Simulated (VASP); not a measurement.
# Rb2AgBiBr6 (I4/m) in VASP: single point with PBEsol

Aim: the single point of Rb2AgBiBr6 with PBEsol.

Everything below comes from runs of VASP 6.6.1. Logs are shortened: lines on timing, memory, paths and dates and some standing lists are left out, and cuts for length are marked.

## Step 1: The cell of the first run

Symmetry: I4/m, No. 87, tetragonal system. The conventional cell has a = 7.653 Å, b = 7.653 Å, c = 11.446 Å, α = 90.00°, β = 90.00°, γ = 90.00°. Rb (site symmetry -4) is surrounded by 8 Br at 3.49 to 3.83 Å. Ag (site symmetry 4/m) is surrounded by 6 Br at 2.74 to 2.87 Å. Around Bi (site symmetry 4/m) lie 6 Br at 2.85 to 2.86 Å. Br (site symmetry 4) has 1 Bi at 2.86 Å and 1 Ag at 2.87 Å as nearest neighbours. Around Br (site symmetry m) lie 1 Ag at 2.74 Å and 1 Bi at 2.85 Å.

The cell comes from a database or a generator and needn't be the stable form of this composition.

## Step 2: Single point, PBEsol (mode 1 (-34.1 1/cm) frozen in at 0.15 Å; cell and atoms relaxed)

File INCAR:

```
SYSTEM = Rb2AgBiBr6
PREC = Accurate
ENCUT = 520
EDIFF = 1E-6
ISMEAR = 0
SIGMA = 0.05
LREAL = .False.
LASPH = .True.
NELM = 60
ALGO = Normal
ISIF = 2
LWAVE = .False.
LCHARG = .False.
GGA = PS
NBANDS = 54
```

File KPOINTS:

```
Automatic mesh
0
Gamma
  4 4 4
  0 0 0
```

File POSCAR:

```
Rb2AgBiBr6
1.0
    0.0000000000      5.4114771971      5.4114771971
    5.7229855316      0.0000000000      5.4114771971
    5.7229855316      5.4114771971      0.0000000000
Rb Ag Bi Br
2 1 1 6
Direct
    0.7500000000      0.7500000000      0.7500000000
    0.2500000000      0.2500000000      0.2500000000
    0.5000000000      0.5000000000      0.5000000000
    0.0000000000      0.0000000000      0.0000000000
    0.7503712134      0.2496287866      0.2496287866
    0.3205466809      0.1901773780      0.8098226220
    0.2496287866      0.7503712134      0.7503712134
    0.1901773780      0.6794533191      0.3205466809
    0.8098226220      0.3205466809      0.6794533191
    0.6794533191      0.8098226220      0.1901773780
```

Potentials or basis: VASP PAW PBE potentials, release 64 (Rb_sv, Ag, Bi_d, Br).

Started as:

```
cat potpaw_PBE.64/Rb_sv/POTCAR potpaw_PBE.64/Ag/POTCAR potpaw_PBE.64/Bi_d/POTCAR potpaw_PBE.64/Br/POTCAR > POTCAR
mpirun -np 1 vasp_std > vasp.out
```

OUTCAR:

```text
SYSTEM = Rb2AgBiBr6
   PREC = Accurate
   ENCUT = 520
   EDIFF = 1E-6
   ISMEAR = 0
   LREAL = .False.
   LASPH = .True.
   NELM = 60
   ISIF = 2
   GGA = PS

 ion  position               nearest neighbor table
   1  0.750  0.750  0.750-   8 3.49  10 3.49   9 3.49   6 3.49   7 3.83   5 3.83   5 3.83   7 3.83
                             4 4.78   4 4.78   4 4.78   4 4.78   2 5.41   2 5.41   2 5.41   2 5.41
   2  0.250  0.250  0.250-   6 3.49   9 3.49   8 3.49  10 3.49   5 3.83   7 3.83   7 3.83   5 3.83
                             4 4.78   4 4.78   4 4.78   4 4.78   1 5.41   1 5.41   1 5.41   1 5.41
   3  0.500  0.500  0.500-   6 2.74   8 2.74   9 2.74  10 2.74   7 2.87   5 2.87
   4  0.000  0.000  0.000-   6 2.85   8 2.85   9 2.85  10 2.85   7 2.86   5 2.86   1 4.78   2 4.78
                             1 4.78   1 4.78   2 4.78   2 4.78   1 4.78   2 4.78
   5  0.750  0.250  0.250-   4 2.86   3 2.87   2 3.83   1 3.83   1 3.83   2 3.83
   6  0.321  0.190  0.810-   3 2.74   4 2.85   2 3.49   1 3.49
   7  0.250  0.750  0.750-   4 2.86   3 2.87   1 3.83   1 3.83   2 3.83   2 3.83
   8  0.190  0.679  0.321-   3 2.74   4 2.85   1 3.49   2 3.49
   9  0.810  0.321  0.679-   3 2.74   4 2.85   2 3.49   1 3.49
  10  0.679  0.810  0.190-   3 2.74   4 2.85   1 3.49   2 3.49

  LATTYP: Found a body centered tetragonal cell.
 ALAT       =     7.6529844446
 C/A-ratio  =     1.4956218905

  Lattice vectors:

 A1 = (   5.7229855316,   0.0000000000,   5.4114771971)
 A2 = (   5.7229855316,   0.0000000000,  -5.4114771971)
 A3 = (  -5.7229855316,   5.4114771971,   0.0000000000)

Analysis of symmetry for initial positions (statically):
=====================================================================
 Subroutine PRICEL returns:
 Original cell was already a primitive cell.

 Routine SETGRP: Setting up the symmetry group for a
 body centered tetragonal supercell.

 Subroutine GETGRP returns: Found  8 space group operations
 (whereof  8 operations were pure point group operations)
 out of a pool of 16 trial point group operations.

The static configuration has the point symmetry C_4h.

Analysis of symmetry for dynamics (positions and initial velocities):
=====================================================================
 Subroutine PRICEL returns:
 Original cell was already a primitive cell.

 Routine SETGRP: Setting up the symmetry group for a
 body centered tetragonal supercell.

 Subroutine GETGRP returns: Found  8 space group operations
 (whereof  8 operations were pure point group operations)
 out of a pool of 16 trial point group operations.

The dynamic configuration has the point symmetry C_4h.

 Subroutine INISYM returns: Found  8 space group operations
 (whereof  8 operations are pure point group operations),
 and found     1 'primitive' translations

----------------------------------------------------------------------------------------

                                     Primitive cell

  volume of cell :     335.1848

  direct lattice vectors                    reciprocal lattice vectors
     0.000000000  5.411477197  5.411477197    -0.087366987  0.092396213  0.092396213
     5.722985532  0.000000000  5.411477197     0.087366987 -0.092396213  0.092396213
     5.722985532  5.411477197  0.000000000     0.087366987  0.092396213 -0.092396213

  length of vectors
     7.652984445  7.876334734  7.876334734     0.157184957  0.157184957  0.157184957

  position of ions in fractional coordinates (direct lattice)
     0.750000000  0.750000000  0.750000000
     0.250000000  0.250000000  0.250000000
     0.500000000  0.500000000  0.500000000
     0.000000000  0.000000000  0.000000000
     0.750371213  0.249628787  0.249628787
     0.320546681  0.190177378  0.809822622
     0.249628787  0.750371213  0.750371213
     0.190177378  0.679453319  0.320546681
     0.809822622  0.320546681  0.679453319
     0.679453319  0.809822622  0.190177378

  ion indices of the primitive-cell ions
   primitive index   ion index
                 1           1
                 2           2
                 3           3
                 4           4
                 5           5
                 6           6
                 7           7
                 8           8
                 9           9
                10          10

----------------------------------------------------------------------------------------

 KPOINTS: Automatic mesh

Automatic generation of k-mesh.
 Grid dimensions read from file:
 generate k-points for:    4    4    4

 Generating k-lattice:

  Cartesian coordinates                     Fractional coordinates (reciprocal lattice)
    -0.021841747  0.023099053  0.023099053     0.250000000  0.000000000  0.000000000
     0.021841747 -0.023099053  0.023099053     0.000000000  0.250000000  0.000000000
     0.021841747  0.023099053 -0.023099053     0.000000000  0.000000000  0.250000000

  Length of vectors
     0.039296239  0.039296239  0.039296239

  Shift w.r.t. Gamma in fractional coordinates (k-lattice)
     0.000000000  0.000000000  0.000000000

 Subroutine IBZKPT returns following result:
 ===========================================

 Found     14 irreducible k-points:

 Following reciprocal coordinates:
            Coordinates               Weight
  0.000000  0.000000  0.000000      1.000000
  0.250000  0.000000  0.000000      8.000000
  0.500000  0.000000  0.000000      4.000000
  0.250000  0.250000  0.000000      4.000000
  0.500000  0.250000  0.000000      8.000000
 -0.250000 -0.250000  0.250000      8.000000
 -0.250000  0.250000 -0.000000      8.000000
  0.500000  0.500000  0.000000      2.000000
  0.000000  0.250000  0.250000      2.000000
  0.500000  0.250000  0.250000      4.000000
 -0.250000  0.250000  0.250000      8.000000
 -0.250000  0.500000  0.250000      4.000000
  0.500000 -0.250000  0.250000      2.000000
  0.000000  0.500000  0.500000      1.000000
   k-points           NKPTS =     14   k-points in BZ     NKDIM =     14   number of bands    NBANDS=     54
   number of dos      NEDOS =    301   number of ions     NIONS =     10
   total plane-waves  NPLWV = 216000
   dimension x,y,z NGX =    60 NGY =   60 NGZ =   60
   dimension x,y,z NGXF=   120 NGYF=  120 NGZF=  120
   ions per type =               2   1   1   6
   NGX,Y,Z   is equivalent  to a cutoff of  13.03, 12.66, 12.66 a.u.
   NGXF,Y,Z  is equivalent  to a cutoff of  26.07, 25.33, 25.33 a.u.
 SYSTEM =  Rb2AgBiBr6
   PREC   = accura    normal or accurate (medium, high low for compatibility)
   ISTART =      0    job   : 0-new  1-cont  2-samecut
   ICHARG =      2    charge: 1-file 2-atom 10-const
   ISPIN  =      1    spin polarized calculation?
   LNONCOLLINEAR =      F non collinear calculations
   LSORBIT =      F    spin-orbit coupling
   LASPH  =      T    aspherical Exc in radial PAW
   ENCUT  =  520.0 eV  38.22 Ry    6.18 a.u.  14.23 14.64 14.64*2*pi/ulx,y,z
   NELM   =     60;   NELMIN=  2; NELMDL= -5     # of ELM steps
   EDIFF  = 0.1E-05   stopping-criterion for ELM
   LREAL  =      F    real-space projection
   EDIFFG = 0.1E-04   stopping-criterion for IOM
   NSW    =      0    number of steps for IOM
   IBRION =     -1    ionic relax: 0-MD 1-quasi-New 2-CG
   NFREE  =      0    steps in history (QN), initial steepest desc. (CG)
   ISIF   =      2    stress and relaxation
   ISYM   =      2    0-nonsym 1-usesym 2-fastsym
   POTIM  = 0.5000    time-step for ionic-motion
   TEBEG  =    0.0;   TEEND  =   0.0 temperature during run
   PSTRESS=    0.0 pullay stress
   NELECT =      86.0000    total number of electrons
   NUPDOWN=      -1.0000    fix difference up-down
   EMIN   =  10.00;   EMAX   =-10.00  energy-range for DOS
   EFERMI =   0.00;   METHOD = LEGACY
   ISMEAR =     0;   SIGMA  =   0.05  broadening in eV -4-tet -1-fermi 0-gaus
   EFERMI_NEDOS =   21; number of points for ismear=-14 and -15
   IALGO  =     38    algorithm
   IMIX   =      4    mixing-type and parameters
     AMIX     =   0.40;   BMIX     =  1.00
     AMIX_MAG =   1.60;   BMIX_MAG =  1.00
  volume/ion in A,a.u.               =      33.52       226.19
  Fermi-wavevector in a.u.,A,eV,Ry     =   1.040270  1.965826 14.723713  1.082162
  Thomas-Fermi vector in A             =   2.174838
   LORBIT       =      0    0 simple, 1 ext, 2 COOP (PROOUT), +10 PAW based schemes
   GGA     = PS    functional components
   LHFCALC =     F    Hartree Fock is set to
   AEXX    =    0.0000 exact exchange contribution
   IVDW    =     0    specifies the selected vdW correction
   LEPSILON=     F    determine dielectric tensor
   LRPA    =     F    only Hartree local field effects (RPA)
 non-spin polarized calculation
 Gauss-broadening in eV      SIGMA  =   0.05
  energy-cutoff  :      520.00
  volume of cell :      335.18
 maximum number of plane-waves:      9066
 NGX is ok and might be reduce to    60
   NGX = 29   NGY = 29   NGZ = 29

 number of electron      86.0000002 magnetization

 Free energy of the ion-electron system (eV)
  ---------------------------------------------------
  ext. energy  EPLUGINS =         0.00000000
  ---------------------------------------------------
  free energy    TOTEN  =       -31.57824431 eV

  energy without entropy =      -31.57824431  energy(sigma->0) =      -31.57824431

 E-fermi :   1.4295     XC(G=0):  -8.3179

 val. band max:        1.1681233667   @ k =   0.5000   0.5000   0.0000
 cond. band min:       2.6982269821   @ k =   0.5000   0.0000   0.0000
 fundamental gap:      1.5301036155
 Fermi energy:         1.4295191384

 k-point     1 :       0.0000    0.0000    0.0000
  band No.  band energies     occupation
      1     -24.7588      2.00000
      2     -24.7571      2.00000
      3     -21.8718      2.00000
      4     -21.8662      2.00000
      5     -21.8378      2.00000
      6     -21.8352      2.00000
[... 46 lines left out ...]
     53       7.3159      0.00000
     54       7.3294      0.00000

 k-point     2 :       0.2500    0.0000    0.0000
  band No.  band energies     occupation
      1     -24.7585      2.00000
      2     -24.7573      2.00000
      3     -21.8718      2.00000
      4     -21.8662      2.00000
      5     -21.8378      2.00000
      6     -21.8352      2.00000
[... 46 lines left out ...]
     53       7.2433      0.00000
     54       7.5230      0.00000

 k-point     3 :       0.5000    0.0000    0.0000
  band No.  band energies     occupation
      1     -24.7579      2.00000
      2     -24.7579      2.00000
      3     -21.8718      2.00000
      4     -21.8662      2.00000
      5     -21.8378      2.00000
      6     -21.8352      2.00000
[... 46 lines left out ...]
     53       7.2222      0.00000
     54       7.5400      0.00000
[... 514 lines left out ...]
 k-point    13 :       0.5000   -0.2500    0.2500
  band No.  band energies     occupation
      1     -24.7579      2.00000
      2     -24.7579      2.00000
      3     -21.8718      2.00000
      4     -21.8662      2.00000
      5     -21.8378      2.00000
      6     -21.8352      2.00000
[... 46 lines left out ...]
     53       7.8018      0.00000
     54       7.8083      0.00000

 k-point    14 :       0.0000    0.5000    0.5000
  band No.  band energies     occupation
      1     -24.7582      2.00000
      2     -24.7576      2.00000
      3     -21.8718      2.00000
      4     -21.8662      2.00000
      5     -21.8378      2.00000
      6     -21.8352      2.00000
[... 46 lines left out ...]
     53       7.8014      0.00000
     54       7.8041      0.00000

------------------------ aborting loop because EDIFF is reached ----------------------------------------

  FORCE on cell =-STRESS in cart. coord.  units (eV):
  Direction    XX          YY          ZZ          XY          YZ          ZX
  --------------------------------------------------------------------------------------
  -------------------------------------------------------------------------------------
  Total        0.0074768      0.0124219      0.0124219      0.0000000     -0.0000003     -0.0000000
  in kB        0.0357388      0.0593763      0.0593763      0.0000000     -0.0000015     -0.0000000
  external PRESSURE =       0.0514971 kB  Pullay stress =       0.0000000 kB

 VOLUME and BASIS-vectors are now :
 -----------------------------------------------------------------------------
  energy-cutoff  :      520.00
  volume of cell :      335.18
      direct lattice vectors                 reciprocal lattice vectors
     0.000000000  5.411477197  5.411477197    -0.087366987  0.092396213  0.092396213
     5.722985532  0.000000000  5.411477197     0.087366987 -0.092396213  0.092396213
     5.722985532  5.411477197  0.000000000     0.087366987  0.092396213 -0.092396213

 POSITION                                       TOTAL-FORCE (eV/Angst)
 -----------------------------------------------------------------------------------
      8.58448      8.11722      8.11722         0.000000      0.000000      0.000000
      2.86149      2.70574      2.70574         0.000000      0.000000     -0.000000
      5.72299      5.41148      5.41148         0.000000      0.000000      0.000000
      0.00000      0.00000      0.00000         0.000000      0.000000      0.000000
      2.85724      5.41148      5.41148         0.013098      0.000000      0.000000
      5.72299      6.11697      2.76377         0.000000      0.001393      0.008004
      8.58873      5.41148      5.41148        -0.013098      0.000000      0.000000
      5.72299      2.76377      4.70599         0.000000      0.008004     -0.001393
      5.72299      8.05918      6.11697         0.000000     -0.008004      0.001393
      5.72299      4.70599      8.05918         0.000000     -0.001393     -0.008004
 -----------------------------------------------------------------------------------
    total drift:                               -0.000000     -0.000000      0.000000

  FREE ENERGIE OF THE ION-ELECTRON SYSTEM (eV)
  ---------------------------------------------------
  free  energy   TOTEN  =       -31.5782443146 eV

  energy  without entropy=      -31.5782443146  energy(sigma->0) =      -31.57824431
```

Run time: 5.7 min. Hardware: 1 thread of Intel Xeon Platinum 8488C (Sapphire Rapids), shared host; peak memory 0.66 GiB.

What came out:

```yaml
Free_energy: -31.5782 eV
Pressure: 0.0 GPa
Largest_force: 0.013 eV/Å
Band_gap_on_the_k_mesh: 1.53 eV, indirect (least direct gap 2.42 eV)
```

Forces on the atoms (eV/Å):
```
Rb   0.000  0.000  0.000
Rb   0.000  0.000  0.000
Ag   0.000  0.000  0.000
Bi   0.000  0.000  0.000
Br   0.013  0.000  0.000
Br   0.000  0.001  0.008
Br  -0.013  0.000  0.000
Br   0.000  0.008 -0.001
Br   0.000 -0.008  0.001
Br   0.000 -0.001 -0.008
```

Levels at points of the mesh, in eV from the valence-band top:
| k point | band 39 | band 40 | band 41 | band 42 | band 43 | band 44 | band 45 | band 46 | band 47 | band 48 |
| --- | --- | --- | --- | --- | --- | --- | --- | --- | --- | --- |
| (0.00, 0.00, 0.00) | -1.48 | -1.30 | -1.30 | -0.67 | -0.54 | 2.14 | 2.35 | 2.35 | 3.36 | 4.98 |
| (0.50, 0.00, 0.00) | -1.58 | -1.53 | -1.24 | -1.23 | -1.10 | 1.53 | 3.31 | 3.45 | 4.83 | 5.00 |
| (0.50, 0.50, 0.00) | -1.59 | -1.34 | -1.32 | -0.65 | 0.00 | 2.57 | 2.58 | 2.93 | 4.13 | 5.48 |
| (0.00, 0.50, 0.50) | -1.52 | -1.52 | -1.42 | -0.54 | -0.14 | 2.61 | 2.61 | 2.95 | 4.39 | 4.94 |

Caveat: the PAW data sets were made with another functional, which shifts forces and pressure a little; spin-orbit coupling is left out, which as a rule narrows the gap of such compounds by several tenths of an eV. A k mesh can miss the band edges.
